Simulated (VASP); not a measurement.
# KMgH3 (Pm-3m) in VASP: single point with PBE0

Aim: the single point of KMgH3 with PBE0.

Everything below comes from runs of VASP 6.6.1. Logs are shortened: lines on timing, memory, paths and dates and some standing lists are left out, and cuts for length are marked.

### Step 1. The cell of the first run

The structure is cubic, space group Pm-3m (No. 221). The conventional cell has a = 3.993 Å, b = 3.993 Å, c = 3.993 Å, α = 90.00°, β = 90.00°, γ = 90.00°. K (site symmetry m-3m) has 12 H at 2.82 Å and 8 Mg at 3.46 Å within 3.7 Å. Mg (site symmetry m-3m) has 6 H at 2.00 Å within 2.6 Å. Within 2.6 Å of H (site symmetry 4/mmm) lie 2 Mg at 2.00 Å.

### Step 2. Single point, PBE0

POSCAR

```
KMgH3
1.0
    3.9931370900      0.0000000000      0.0000000000
    0.0000000000      3.9931370900      0.0000000000
    0.0000000000      0.0000000000      3.9931370900
K Mg H
1 1 3
Direct
    0.0000000000      0.0000000000      0.0000000000
    0.5000000000      0.5000000000      0.5000000000
    0.0000000000      0.5000000000      0.5000000000
    0.5000000000      0.0000000000      0.5000000000
    0.5000000000      0.5000000000      0.0000000000
```

INCAR.step1

```
PREC = Accurate ; ENCUT = 520
EDIFF = 1E-5 ; ISMEAR = -1
SIGMA = 0.02 ; LREAL = False
LASPH = True ; NELM = 60
ALGO = Normal ; ISIF = 2
LWAVE = True ; LCHARG = False
NBANDS = 15 ; GGA = PE
```

INCAR.step2

```
PREC = Accurate ; ENCUT = 520
EDIFF = 1E-7 ; ISMEAR = -1
SIGMA = 0.02 ; LREAL = False
LASPH = True ; NELM = 60
ALGO = Normal ; ISIF = 2
LWAVE = False ; LCHARG = False
GGA = PE ; LHFCALC = True
AEXX = 0.25 ; PRECFOCK = Fast
NBANDS = 15 ; ISTART = 1
```

KPOINTS

```
regular mesh
0
Gamma
  6 6 6
```

Potentials or basis: VASP PAW PBE potentials, release 64 (K_sv, Mg, H).

Launch:

```bash
$ cat potpaw_PBE.64/K_sv/POTCAR potpaw_PBE.64/Mg/POTCAR potpaw_PBE.64/H/POTCAR > POTCAR
$ cp INCAR.step1 INCAR
$ mpirun -np 1 vasp_std > vasp.out
$ cp INCAR.step2 INCAR
$ mpirun -np 1 vasp_std > vasp.out
```

OUTCAR:

```text
PREC = Accurate
   ENCUT = 520
   EDIFF = 1E-7
   ISMEAR = -1
   LREAL = False
   LASPH = True
   NELM = 60
   ISIF = 2
   GGA = PE
   LHFCALC = True
   AEXX = 0.25
   PRECFOCK = Fast
   ISTART = 1

 ion  position               nearest neighbor table
   1  0.000  0.000  0.000-   2 3.46   2 3.46   2 3.46   2 3.46   2 3.46   2 3.46   2 3.46   2 3.46

   2  0.500  0.500  0.500-   3 2.00   4 2.00   5 2.00   5 2.00   4 2.00   3 2.00   1 3.46   1 3.46
                             1 3.46   1 3.46   1 3.46   1 3.46   1 3.46   1 3.46
   3  0.000  0.500  0.500-   2 2.00   2 2.00
   4  0.500  0.000  0.500-   2 2.00   2 2.00
   5  0.500  0.500  0.000-   2 2.00   2 2.00

  LATTYP: Found a simple cubic cell.
 ALAT       =     3.9931370900

  Lattice vectors:

 A1 = (   3.9931370900,   0.0000000000,   0.0000000000)
 A2 = (   0.0000000000,   3.9931370900,   0.0000000000)
 A3 = (   0.0000000000,   0.0000000000,   3.9931370900)

Analysis of symmetry for initial positions (statically):
=====================================================================
 Subroutine PRICEL returns:
 Original cell was already a primitive cell.

 Routine SETGRP: Setting up the symmetry group for a
 simple cubic supercell.

 Subroutine GETGRP returns: Found 48 space group operations
 (whereof 48 operations were pure point group operations)
 out of a pool of 48 trial point group operations.

The static configuration has the point symmetry O_h .

Analysis of symmetry for dynamics (positions and initial velocities):
=====================================================================
 Subroutine PRICEL returns:
 Original cell was already a primitive cell.

 Routine SETGRP: Setting up the symmetry group for a
 simple cubic supercell.

 Subroutine GETGRP returns: Found 48 space group operations
 (whereof 48 operations were pure point group operations)
 out of a pool of 48 trial point group operations.

The dynamic configuration has the point symmetry O_h .

 Subroutine INISYM returns: Found 48 space group operations
 (whereof 48 operations are pure point group operations),
 and found     1 'primitive' translations

----------------------------------------------------------------------------------------

                                     Primitive cell

  volume of cell :      63.6711

  direct lattice vectors                    reciprocal lattice vectors
     3.993137090  0.000000000  0.000000000     0.250429669  0.000000000  0.000000000
     0.000000000  3.993137090  0.000000000     0.000000000  0.250429669  0.000000000
[... 110 lines left out ...]
   LORBIT       =      0    0 simple, 1 ext, 2 COOP (PROOUT), +10 PAW based schemes
   GGA     = PE    functional components
   LHFCALC =     T    Hartree Fock is set to
   PRECFOCK=fast      Normal, Fast or Accurate (Low or Medium for compatibility)
   ENCUT4O =  -1.0   cutoff for four orbital integrals eV
   NKREDX  =     1    reduce k-point grid by
   NKREDY  =     1    reduce k-point grid by
   NKREDZ  =     1    reduce k-point grid by
   AEXX    =    0.2500 exact exchange contribution
   HFSCREEN=    0.0000 screening length (either q_TF or 0.3 A-1)
   HFSCREENC=   0.0000 screening length for correlation (either q_TF or 0.3 A-1)
   ENCUTFOCK=  -1.0 apply spherical cutoff to Coloumb kernel
   IVDW    =     0    specifies the selected vdW correction
   LEPSILON=     F    determine dielectric tensor
   LRPA    =     F    only Hartree local field effects (RPA)
 non-spin polarized calculation
  energy-cutoff  :      520.00
  volume of cell :       63.67
 maximum number of plane-waves:      1743
 NGX is ok and might be reduce to    30
  NGX = 16; NGY = 16; NGZ = 16

 number of electron      13.9999995 magnetization

 Free energy of the ion-electron system (eV)
  ---------------------------------------------------
  ext. energy  EPLUGINS =         0.00000000
  ---------------------------------------------------
  free energy    TOTEN  =       -16.53423640 eV

  energy without entropy =      -16.53423640  energy(sigma->0) =      -16.53423640

 E-fermi :  -0.7334     XC(G=0):  -6.7034

 val. band max:       -1.2195279189   @ k =   0.5000   0.0000   0.0000
 cond. band min:       3.0197078281   @ k =   0.5000   0.5000   0.5000
 fundamental gap:      4.2392357470
 Fermi energy:        -0.7333830978

 k-point     1 :       0.0000    0.0000    0.0000
  band No.  band energies     occupation
      1     -32.5284      2.00000
      2     -14.6164      2.00000
      3     -14.6164      2.00000
      4     -14.6164      2.00000
      5      -7.3529      2.00000
      6      -1.7171      2.00000
      7      -1.7171      2.00000
      8       6.5668      0.00000
      9       6.5668      0.00000
     10       6.5668      0.00000
     11       9.2069      0.00000
     12       9.2069      0.00000
     13      10.2681      0.00000
     14      10.2681      0.00000
[... 329 lines left out ...]
      2     -14.7637      2.00000
      3     -14.7637      2.00000
      4     -14.7637      2.00000
      5      -3.5492      2.00000
      6      -3.5492      2.00000
      7      -3.5492      2.00000
      8       3.0197      0.00000
      9       6.3976      0.00000
     10       6.3976      0.00000
     11       6.3976      0.00000
     12      11.6225      0.00000
     13      11.6225      0.00000
     14      11.6225      0.00000
     15      12.0714      0.00000

------------------------ aborting loop because EDIFF is reached ----------------------------------------

  FORCE on cell =-STRESS in cart. coord.  units (eV):
  Direction    XX          YY          ZZ          XY          YZ          ZX
  --------------------------------------------------------------------------------------
  -------------------------------------------------------------------------------------
  Total        0.0356986      0.0356986      0.0356986     -0.0000000      0.0000000      0.0000000
  in kB        0.8982944      0.8982944      0.8982944     -0.0000000      0.0000000      0.0000000
  external PRESSURE =       0.8982944 kB  Pullay stress =       0.0000000 kB

 VOLUME and BASIS-vectors are now :
 -----------------------------------------------------------------------------
  energy-cutoff  :      520.00
  volume of cell :       63.67
      direct lattice vectors                 reciprocal lattice vectors
     3.993137090  0.000000000  0.000000000     0.250429669  0.000000000  0.000000000
     0.000000000  3.993137090  0.000000000     0.000000000  0.250429669  0.000000000
     0.000000000  0.000000000  3.993137090     0.000000000  0.000000000  0.250429669

 POSITION                                       TOTAL-FORCE (eV/Angst)
 -----------------------------------------------------------------------------------
      0.00000      0.00000      0.00000         0.000000      0.000000      0.000000
      1.99657      1.99657      1.99657         0.000000      0.000000      0.000000
      0.00000      1.99657      1.99657         0.000000      0.000000      0.000000
      1.99657      0.00000      1.99657         0.000000      0.000000      0.000000
      1.99657      1.99657      0.00000         0.000000      0.000000      0.000000
 -----------------------------------------------------------------------------------
    total drift:                                0.000000      0.000000     -0.000000

  FREE ENERGIE OF THE ION-ELECTRON SYSTEM (eV)
  ---------------------------------------------------
  free  energy   TOTEN  =       -16.5342364014 eV

  energy  without entropy=      -16.5342364014  energy(sigma->0) =      -16.53423640
```

OUTCAR.step1:

```text
PREC = Accurate
   ENCUT = 520
   EDIFF = 1E-5
   ISMEAR = -1
   LREAL = False
   LASPH = True
[... 587 lines left out ...]
      0.00000      1.99657      1.99657         0.000000      0.000000      0.000000
      1.99657      0.00000      1.99657         0.000000      0.000000      0.000000
      1.99657      1.99657      0.00000         0.000000      0.000000      0.000000
 -----------------------------------------------------------------------------------
    total drift:                                0.000000      0.000000     -0.000000

  FREE ENERGIE OF THE ION-ELECTRON SYSTEM (eV)
  ---------------------------------------------------
  free  energy   TOTEN  =       -13.9986066621 eV

  energy  without entropy=      -13.9986066621  energy(sigma->0) =      -13.99860666
```

OSZICAR.step1:

```text
N       E                     dE             d eps       ncg     rms          rms(c)
DAV:   1     0.532512999704E+02    0.53251E+02   -0.60152E+03   600   0.833E+02
DAV:   2    -0.121374384080E+02   -0.65389E+02   -0.61338E+02   775   0.199E+02
DAV:   3    -0.150144640368E+02   -0.28770E+01   -0.28637E+01   842   0.330E+01
DAV:   4    -0.151113413674E+02   -0.96877E-01   -0.96865E-01   847   0.534E+00
DAV:   5    -0.151139006543E+02   -0.25593E-02   -0.25593E-02   879   0.634E-01    0.629E+00
DAV:   6    -0.142643380256E+02    0.84956E+00   -0.41171E-01   768   0.363E+00    0.397E+00
DAV:   7    -0.139878247974E+02    0.27651E+00   -0.63639E-01   789   0.404E+00    0.136E+00
DAV:   8    -0.139973414594E+02   -0.95167E-02   -0.47333E-02   741   0.149E+00    0.217E-01
DAV:   9    -0.139986422151E+02   -0.13008E-02   -0.28556E-03   814   0.313E-01    0.135E-01
DAV:  10    -0.139986042348E+02    0.37980E-04   -0.21496E-04   768   0.787E-02    0.244E-02
DAV:  11    -0.139986066621E+02   -0.24273E-05   -0.19500E-05   774   0.212E-02
   1 F= -.13998607E+02 E0= -.13998607E+02  d E =-.933596E-11
```

It took 9 min on 1 thread of Intel Xeon Platinum 8375C at 2.90GHz (Ice Lake), shared host; peak memory 0.2 GiB.

Results:

* Free energy: -16.5342 eV
* Pressure: 0.1 GPa
* Band gap on the k mesh: 4.24 eV, indirect (least direct gap 6.57 eV)

Caveat: the PAW data sets were made with another functional, which shifts forces and pressure a little.
